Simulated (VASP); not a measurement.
CsZn4P3, 8 atoms in the cell. The typed cell holds 8 atoms: a = 4.091 Å, b = 4.091 Å, c = 10.347 Å, α = 90.00°, β = 90.00°, γ = 90.00°. 

- Program: VASP 6.6.1
- Task: single point
- Functional: PBE
- Potentials or basis: VASP PAW PBE potentials, release 64 (Cs_sv, P, Zn)
- Cutoff: 520 eV
- k mesh: 4 × 4 × 2
- Occupations: fermi-dirac, width 0.1 eV
- Spin: no spin polarisation
- Dipole correction: no
- Further INCAR settings: ALGO = Fast; EDIFF = 1e-06; NBANDS = 46

Potentials or basis: VASP PAW PBE potentials, release 64 (Cs_sv, P, Zn).

Launch:

```bash
$ cat potpaw_PBE.64/Cs_sv/POTCAR potpaw_PBE.64/P/POTCAR potpaw_PBE.64/Zn/POTCAR > POTCAR
$ mpirun -np 1 vasp_std > vasp.out
```

Hardware: 1 thread of Intel(R) Xeon(R) 6975P-C (Granite Rapids), on a shared host.

Task: Estimate the wall time of this run.

Result: Run time: 2.3 min on 1 thread of Intel(R) Xeon(R) 6975P-C (Granite Rapids) (shared host), peak memory 0.33 GiB. Counts: scf iterations 20, k points 20.
